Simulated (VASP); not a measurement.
**Quasi-harmonic expansion of SrO**

Aim: the thermal expansion and heat capacity of SrO from phonons at several volumes. The start is a cell from a database of measured crystal structures.

Calculated with VASP 6.6.1; PBEsol; plane waves and PAW (Sr_sv, O).

The database entry behind the starting cell differs from later determinations by our own check (about 0.5 % short), so it need not match the best structure at ambient conditions.

### Step 1. Starting point

Symmetry: Fm-3m, No. 225, cubic system. Conventional cell: a = 5.133 Å, b = 5.133 Å, c = 5.133 Å, α = 90.00°, β = 90.00°, γ = 90.00°. Nearest to Sr lie 6 O at 2.57 Å. Nearest to O lie 6 Sr at 2.57 Å. Farther neighbours and most contacts between anions are not listed.

As a file:

```
Sr O
1.0
     0.00000    2.56630    2.56630
     2.56630    0.00000    2.56630
     2.56630    2.56630    0.00000
Sr O
1 1
Cartesian
  2.5663 2.5663 2.5663
  0.0000 0.0000 0.0000
```

### Step 2. Relaxation

The series of volumes is laid round the static minimum, so the cell is relaxed first.

Contents of INCAR:

```
SYSTEM = SrO
PREC = Accurate
ENCUT = 520
EDIFF = 1E-07
NELM = 100
ISMEAR = 0
SIGMA = 0.05
LREAL = .FALSE.
ALGO = Normal
GGA = PS
NBANDS = 14
LORBIT = 11
LWAVE = .FALSE.
LCHARG = .FALSE.
KPAR = 12
IBRION = 2
NSW = 50
ISIF = 3
EDIFFG = -0.003
```

Contents of POSCAR:

```
SrO
1.0
    0.0000000000      2.5663000000      2.5663000000
    2.5663000000      0.0000000000      2.5663000000
    2.5663000000      2.5663000000      0.0000000000
Sr O
1 1
Direct
    0.5000000000      0.5000000000      0.5000000000
    0.0000000000      0.0000000000      0.0000000000
```

Contents of KPOINTS:

```
Automatic mesh
0
Gamma
11 11 11
0 0 0
```

Potentials, in the order of the species: Sr_sv and O (PBE family, release 64).

The run is started by

```bash
$ mpirun -np 12 vasp_std
```

What it wrote:

```text
[banner, memory and clock lines left out]
running   12 mpi-ranks, on    1 nodes
 distrk:  each k-point on    1 cores,   12 groups
 distr:  one band on    1 cores,    1 groups

 POSCAR found type information on POSCAR SrO
 POSCAR found :  2 types and       2 ions
|                                                                             |
|           W    W    AA    RRRRR   N    N  II  N    N   GGGG   !!!           |
|           W    W   A  A   R    R  NN   N  II  NN   N  G    G  !!!           |
|           W    W  A    A  R    R  N N  N  II  N N  N  G       !!!           |
|           W WW W  AAAAAA  RRRRR   N  N N  II  N  N N  G  GGG   !            |
|           WW  WW  A    A  R   R   N   NN  II  N   NN  G    G                |
|           W    W  A    A  R    R  N    N  II  N    N   GGGG   !!!           |
|                                                                             |
|     For optimal performance we recommend to set                             |
|       NCORE = 2 up to number-of-cores-per-socket                            |
|     NCORE specifies how many cores store one orbital (NPAR=cpu/NCORE).      |
|     This setting can greatly improve the performance of VASP for DFT.       |
|     The default, NCORE=1 might be grossly inefficient on modern             |
|     multi-core architectures or massively parallel machines. Do your        |
|     Unfortunately you need to use the default for GW and RPA                |
|     calculations (for HF NCORE is supported but not extensively tested      |
|     yet).                                                                   |
|                                                                             |

|                                                                             |
|               ----> ADVICE to this user running VASP <----                  |
|                                                                             |
|     You enforced a specific xc type in the INCAR file but a different       |
|     [... a line on the potential file left out ...]
|     I HOPE YOU KNOW WHAT YOU ARE DOING!                                     |
|                                                                             |

 LDA part: xc-table for (Slater+PW92), standard interpolation
 POSCAR, INCAR and KPOINTS ok, starting setup
 FFT: planning ... GRIDC
 FFT: planning ... GRID_SOFT
 FFT: planning ... GRID
 WAVECAR not read
 entering main loop
       N       E                     dE             d eps       ncg     rms          rms(c)
DAV:   1     0.614696737604E+02    0.61470E+02   -0.79753E+03  1584   0.108E+03
DAV:   2    -0.111574187208E+02   -0.72627E+02   -0.66154E+02  2172   0.220E+02
DAV:   3    -0.145423262789E+02   -0.33849E+01   -0.33664E+01  2216   0.415E+01
DAV:   4    -0.146153189473E+02   -0.72993E-01   -0.72980E-01  1924   0.457E+00
DAV:   5    -0.146162841911E+02   -0.96524E-03   -0.96523E-03  2040   0.400E-01    0.172E+01
DAV:   6    -0.128024368383E+02    0.18138E+01   -0.62169E+00  1604   0.197E+01    0.203E+01
DAV:   7    -0.126652502793E+02    0.13719E+00   -0.35732E-01  1860   0.514E+00    0.118E+01
DAV:   8    -0.126383944831E+02    0.26856E-01   -0.12687E-01  1916   0.361E+00    0.582E-01
DAV:   9    -0.126395116941E+02   -0.11172E-02   -0.62615E-03  2230   0.516E-01    0.232E-01
DAV:  10    -0.126395981674E+02   -0.86473E-04   -0.32561E-04  1670   0.196E-01    0.112E-01
DAV:  11    -0.126396886667E+02   -0.90499E-04   -0.94745E-05  1730   0.780E-02    0.282E-02
DAV:  12    -0.126396965028E+02   -0.78360E-05   -0.10871E-05  1716   0.274E-02    0.189E-02
DAV:  13    -0.126396966245E+02   -0.12176E-06   -0.18550E-06  1754   0.116E-02    0.263E-03
DAV:  14    -0.126396963650E+02    0.25951E-06   -0.80233E-08  1480   0.261E-03    0.982E-04
DAV:  15    -0.126396963796E+02   -0.14596E-07   -0.87706E-09   832   0.711E-04
   1 F= -.12639696E+02 E0= -.12639696E+02  d E =-.126397E+02
 curvature:   0.00 expect dE= 0.000E+00 dE for cont linesearch  0.000E+00
 trial: gam= 0.00000 g(F)=  0.183E-65 g(S)=  0.160E-04 ort = 0.000E+00 (trialstep = 0.100E+01)
 search vector abs. value=  0.160E-04
 bond charge predicted
       N       E                     dE             d eps       ncg     rms          rms(c)
DAV:   1    -0.126398317903E+02   -0.13543E-03   -0.26019E-03  2070   0.430E-01    0.108E-01
DAV:   2    -0.126397258777E+02    0.10591E-03   -0.35279E-04  1874   0.153E-01    0.307E-02
DAV:   3    -0.126397039696E+02    0.21908E-04   -0.40447E-05  2428   0.651E-02    0.331E-02
DAV:   4    -0.126397006509E+02    0.33187E-05   -0.18750E-05  2532   0.291E-02    0.257E-02
DAV:   5    -0.126397011116E+02   -0.46073E-06   -0.17427E-06  2484   0.913E-03    0.796E-03
DAV:   6    -0.126397008015E+02    0.31007E-06   -0.10733E-06  2580   0.632E-03    0.125E-03
DAV:   7    -0.126397007260E+02    0.75574E-07   -0.13242E-08   958   0.120E-03
   2 F= -.12639701E+02 E0= -.12639701E+02  d E =-.434633E-05
 trial-energy change:   -0.000004  1 .order   -0.000005   -0.000016    0.000007
 step:   0.6990(harm=  0.6990)  dis= 0.00000  next Energy=   -12.639702 (dE=-0.558E-05)
 bond charge predicted
       N       E                     dE             d eps       ncg     rms          rms(c)
DAV:   1    -0.126397135988E+02   -0.12797E-04   -0.23617E-04  2062   0.130E-01    0.325E-02
DAV:   2    -0.126397034530E+02    0.10146E-04   -0.32102E-05  1880   0.461E-02    0.923E-03
DAV:   3    -0.126397014593E+02    0.19937E-05   -0.36678E-06  2428   0.196E-02    0.984E-03
DAV:   4    -0.126397011967E+02    0.26255E-06   -0.17101E-06  2532   0.879E-03    0.769E-03
DAV:   5    -0.126397015998E+02   -0.40304E-06   -0.11744E-07  1662   0.275E-03    0.242E-03
DAV:   6    -0.126397018281E+02   -0.22828E-06   -0.21442E-07  1974   0.248E-03    0.382E-04
DAV:   7    -0.126397018399E+02   -0.11870E-07   -0.76332E-09   814   0.421E-04
   3 F= -.12639702E+02 E0= -.12639702E+02  d E =-.546029E-05
 curvature:  -0.35 expect dE=-0.321E-09 dE for cont linesearch -0.321E-09
 trial: gam= 0.00000 g(F)=  0.147E-61 g(S)=  0.919E-09 ort =-0.121E-06 (trialstep = 0.940E+00)
 search vector abs. value=  0.102E-08
 reached required accuracy - stopping structural energy minimisation
```

It took 6.8 s on 12 MPI ranks of AMD EPYC 9R45, shared host; peak memory 2 GiB; 61 s of CPU time.

The logs omit lines about the potential files and the build; timing stands in the text.

Parts of OUTCAR (step 2):

```text
ion  position               nearest neighbor table
   1  0.500  0.500  0.500-   2 2.57   2 2.57   2 2.57   2 2.57   2 2.57   2 2.57
   2  0.000  0.000  0.000-   1 2.57   1 2.57   1 2.57   1 2.57   1 2.57   1 2.57

  LATTYP: Found a face centered cubic cell.
 ALAT       =     5.1326000000

 Subroutine GETGRP returns: Found 48 space group operations
 (whereof 48 operations were pure point group operations)

The static configuration has the point symmetry O_h .

 Found     56 irreducible k-points:

   k-points           NKPTS =     56   k-points in BZ     NKDIM =     56   number of bands    NBANDS=     14

   dimension x,y,z NGX =    28 NGY =   28 NGZ =   28
   dimension x,y,z NGXF=    56 NGYF=   56 NGZF=   56

   ENCUT  =  520.0 eV  38.22 Ry    6.18 a.u.   6.75  6.75  6.75*2*pi/ulx,y,z

   NELECT =      16.0000    total number of electrons

 k-points in reciprocal lattice and weights: Automatic mesh
   0.00000000  0.00000000  0.00000000       0.001
   0.09090909  0.00000000  0.00000000       0.006
   0.18181818  0.00000000  0.00000000       0.006
   0.27272727  0.00000000  0.00000000       0.006
   0.36363636  0.00000000  0.00000000       0.006
   0.45454545  0.00000000  0.00000000       0.006
   0.09090909  0.09090909  0.00000000       0.005
   0.18181818  0.09090909  0.00000000       0.018
   0.27272727  0.09090909  0.00000000       0.018
[...]
-0.36363636  0.45454545  0.18181818       0.018
  -0.27272727  0.45454545  0.18181818       0.018

 average (electrostatic) potential at core
       1 -36.2328       2 -70.7641

 E-fermi :   1.7084

 k-point     1 :       0.0000    0.0000    0.0000
  band No.  band energies     occupation
    ...
      4     -12.3574      2.00000
      5     -12.3574      2.00000
      6       1.5110      2.00000
      7       1.5110      2.00000
      8       1.5110      2.00000
      9       5.3670      0.00000
     10       7.6827      0.00000
     11       7.6827      0.00000
     12       7.6827      0.00000
     13       9.8893      0.00000
    ...

 k-point     2 :       0.0909    0.0000    0.0000
  band No.  band energies     occupation
    ...
      4     -12.3642      2.00000
      5     -12.1673      2.00000
      6       1.2414      2.00000
      7       1.3995      2.00000
      8       1.3995      2.00000
      9       5.7656      0.00000
     10       7.5806      0.00000
     11       7.8490      0.00000
     12       7.8490      0.00000
     13      10.1145      0.00000
    ...

 k-point     3 :       0.1818    0.0000    0.0000
  band No.  band energies     occupation
    ...
      4     -12.3826      2.00000
      5     -11.8245      2.00000
      6       0.6564      2.00000
      7       1.1211      2.00000
      8       1.1211      2.00000
      9       6.7217      0.00000
     10       7.4531      0.00000
     11       8.3248      0.00000
     12       8.3248      0.00000
     13      10.7225      0.00000
    ...

  Total       -0.0001127     -0.0001127     -0.0001127      0.0000000     -0.0000000      0.0000000
  in kB       -0.0053388     -0.0053388     -0.0053388      0.0000000     -0.0000000      0.0000000
  external PRESSURE =      -0.0053388 kB  Pullay stress =       0.0000000 kB

  energy-cutoff  :      520.00
  volume of cell :       33.83
      direct lattice vectors                 reciprocal lattice vectors
    -0.000000000  2.566942836  2.566942836    -0.194784236  0.194784236  0.194784236
     2.566942836 -0.000000000  2.566942836     0.194784236 -0.194784236  0.194784236
     2.566942836  2.566942836  0.000000000     0.194784236  0.194784236 -0.194784236

 POSITION                                       TOTAL-FORCE (eV/Angst)
 -----------------------------------------------------------------------------------
      2.56694      2.56694      2.56694        -0.000000      0.000000     -0.000000
      0.00000      0.00000      0.00000         0.000000      0.000000      0.000000
 -----------------------------------------------------------------------------------
    total drift:                                0.000000      0.000000      0.000000

  FREE ENERGIE OF THE ION-ELECTRON SYSTEM (eV)
  ---------------------------------------------------
  free  energy   TOTEN  =       -12.6397018399 eV

  energy  without entropy=      -12.6397018399  energy(sigma->0) =      -12.63970184

 reached required accuracy - stopping structural energy minimisation

 total charge
# of ion       s       p       d       tot
------------------------------------------
    1        2.016   5.783   0.263   8.062
    2        1.548   3.403   0.000   4.951
--------------------------------------------------
tot          3.564   9.186   0.263  13.013

[... 3 further parts left out ...]
```

The gap is read on the k-mesh alone, so it is an upper bound where the band edges lie off the mesh. The PAW data sets were made with PBE, which is usual practice but a small mismatch for other functionals. The run keeps the 48 symmetry operations of its start, so it cannot find a distortion of lower symmetry.

Little changed from the start: no atom moved by 0.005 Å and no cell edge by 0.1 %.

This step gave:

```yaml
scf_cycles: 29
electrons: 16
bands: 14
irreducible_k_points: 56
symmetry_operations: 48
free_energy_toten: -12.64 eV
fermi_energy: 1.708 eV
pressure: -5.34e-4 GPa
metallic: no
valence_top_at_k: 0, 0, 0
conduction_bottom_at_k: 0.4545, 0.4545, 0
least_direct_gap_at_k: 0.4545, 0.4545, 0
gap_on_the_k_mesh: 3.191 eV
least_direct_gap_on_the_k_mesh: 3.281 eV
```

### Step 3. Second relaxation

A second run rebuilds the plane-wave basis for the relaxed cell; where the first run showed a metal, it also takes Methfessel-Paxton smearing.

INCAR is that of step 2.

Contents of POSCAR:

```
SrO
1.0
    0.0000000000      2.5669428358      2.5669428358
    2.5669428358      0.0000000000      2.5669428358
    2.5669428358      2.5669428358      0.0000000000
Sr O
1 1
Direct
    0.5000000000      0.5000000000      0.5000000000
    0.0000000000      0.0000000000      0.0000000000
```

KPOINTS is that of step 2.

The run is started by

```bash
$ mpirun -np 12 vasp_std
```

What it wrote:

```text
[banner, memory and clock lines left out]
running   12 mpi-ranks, on    1 nodes
 distrk:  each k-point on    1 cores,   12 groups
 distr:  one band on    1 cores,    1 groups

 POSCAR found type information on POSCAR SrO
 POSCAR found :  2 types and       2 ions
 [... a notice as in an earlier step ...]

 [... a notice as in an earlier step ...]

 LDA part: xc-table for (Slater+PW92), standard interpolation
 POSCAR, INCAR and KPOINTS ok, starting setup
 FFT: planning ... GRIDC
 FFT: planning ... GRID_SOFT
 FFT: planning ... GRID
 WAVECAR not read
 entering main loop
       N       E                     dE             d eps       ncg     rms          rms(c)
DAV:   1     0.621473257485E+02    0.62147E+02   -0.78887E+03  1568   0.108E+03
DAV:   2    -0.109392617902E+02   -0.73087E+02   -0.67270E+02  2152   0.223E+02
DAV:   3    -0.145173477343E+02   -0.35781E+01   -0.35637E+01  2234   0.432E+01
DAV:   4    -0.146150440277E+02   -0.97696E-01   -0.97688E-01  1936   0.502E+00
DAV:   5    -0.146160984237E+02   -0.10544E-02   -0.10544E-02  2054   0.430E-01    0.172E+01
DAV:   7    -0.126652664758E+02    0.13773E+00   -0.35594E-01  1860   0.515E+00    0.118E+01
DAV:   8    -0.126384085573E+02    0.26858E-01   -0.12669E-01  1916   0.361E+00    0.579E-01
DAV:   9    -0.126395309630E+02   -0.11224E-02   -0.62678E-03  2236   0.514E-01    0.232E-01
DAV:  10    -0.126396165762E+02   -0.85613E-04   -0.32186E-04  1670   0.195E-01    0.112E-01
DAV:  11    -0.126397073613E+02   -0.90785E-04   -0.94855E-05  1730   0.781E-02    0.283E-02
DAV:  12    -0.126397152770E+02   -0.79157E-05   -0.10829E-05  1710   0.273E-02    0.188E-02
DAV:  13    -0.126397153819E+02   -0.10487E-06   -0.18119E-06  1766   0.115E-02    0.264E-03
DAV:  14    -0.126397151217E+02    0.26019E-06   -0.81254E-08  1510   0.263E-03    0.979E-04
DAV:  15    -0.126397151361E+02   -0.14418E-07   -0.88810E-09   820   0.720E-04
   1 F= -.12639715E+02 E0= -.12639715E+02  d E =-.126397E+02
 curvature:   0.00 expect dE= 0.000E+00 dE for cont linesearch  0.000E+00
 trial: gam= 0.00000 g(F)=  0.326E-59 g(S)=  0.542E-09 ort = 0.000E+00 (trialstep = 0.100E+01)
 search vector abs. value=  0.642E-09
 reached required accuracy - stopping structural energy minimisation
```

Wall time 3.4 s (12 MPI ranks); peak memory 1.9 GiB; 29 s of CPU time.

From OUTCAR (step 3):

```text
  LATTYP: Found a face centered cubic cell.
 ALAT       =     5.1338856716

The static configuration has the point symmetry O_h .

 Found     56 irreducible k-points:

   NELECT =      16.0000    total number of electrons

 E-fermi :   1.7084

 k-point     1 :       0.0000    0.0000    0.0000
  band No.  band energies     occupation
    ...
      4     -12.3574      2.00000
      5     -12.3574      2.00000
      6       1.5109      2.00000
      7       1.5110      2.00000
      8       1.5110      2.00000
      9       5.3670      0.00000
     10       7.6826      0.00000
     11       7.6826      0.00000
     12       7.6826      0.00000
     13       9.8893      0.00000
    ...

 k-point     2 :       0.0909    0.0000    0.0000
  band No.  band energies     occupation
    ...
      4     -12.3642      2.00000
      5     -12.1673      2.00000
      6       1.2413      2.00000
      7       1.3995      2.00000
      8       1.3995      2.00000
      9       5.7656      0.00000
     10       7.5806      0.00000
     11       7.8490      0.00000
     12       7.8490      0.00000
     13      10.1145      0.00000
    ...

  Total       -0.0000866     -0.0000866     -0.0000866     -0.0000000      0.0000000      0.0000000
  in kB       -0.0040997     -0.0040997     -0.0040997     -0.0000000      0.0000000      0.0000000
  external PRESSURE =      -0.0040997 kB  Pullay stress =       0.0000000 kB

  energy-cutoff  :      520.00
  volume of cell :       33.83
      direct lattice vectors                 reciprocal lattice vectors
     0.000000000  2.566942836  2.566942836    -0.194784236  0.194784236  0.194784236
     2.566942836  0.000000000  2.566942836     0.194784236 -0.194784236  0.194784236
     2.566942836  2.566942836  0.000000000     0.194784236  0.194784236 -0.194784236

 POSITION                                       TOTAL-FORCE (eV/Angst)
 -----------------------------------------------------------------------------------
      2.56694      2.56694      2.56694         0.000000     -0.000000     -0.000000
      0.00000      0.00000      0.00000        -0.000000      0.000000      0.000000
 -----------------------------------------------------------------------------------
    total drift:                                0.000000      0.000000      0.000000

  FREE ENERGIE OF THE ION-ELECTRON SYSTEM (eV)
  ---------------------------------------------------
  free  energy   TOTEN  =       -12.6397151361 eV

  energy  without entropy=      -12.6397151361  energy(sigma->0) =      -12.63971514

[... 9 parts as in an earlier step ...]

[... 4 further parts left out ...]
```

CONTCAR:

```
SrO
   1.00000000000000
     0.0000000000000000    2.5669428357999999    2.5669428357999999
     2.5669428357999999    0.0000000000000000    2.5669428357999999
     2.5669428357999999    2.5669428357999999    0.0000000000000000
  Sr              O
     1     1
Direct
     0.5000000000000000    0.5000000000000000    0.5000000000000000
     0.0000000000000000    0.0000000000000000    0.0000000000000000
```

Little changed from the start: no atom moved by 0.005 Å and no cell edge by 0.1 %.

Numbers from this step:

- SCF cycles: 15
- pressure: -4.10e-4 GPa

(Continued in part 2 of 6.)

[Lines on the potential files, build, host, timing and source positions are cut from VASP's logs without a mark.]

[Logs are printed without paths, hosts, clocks, repeated set-up lines and the standing remarks that a program may print on its own settings, such as how far it seeks lower states.]

[Hosts, paths, dates, database ids (printed as entryN), source tags and the programs' standing remarks are cut or masked in the printed files.]

[In band tables of VASP the shares of atoms and orbitals are scaled to a sum of 1 inside the atoms' spheres.]
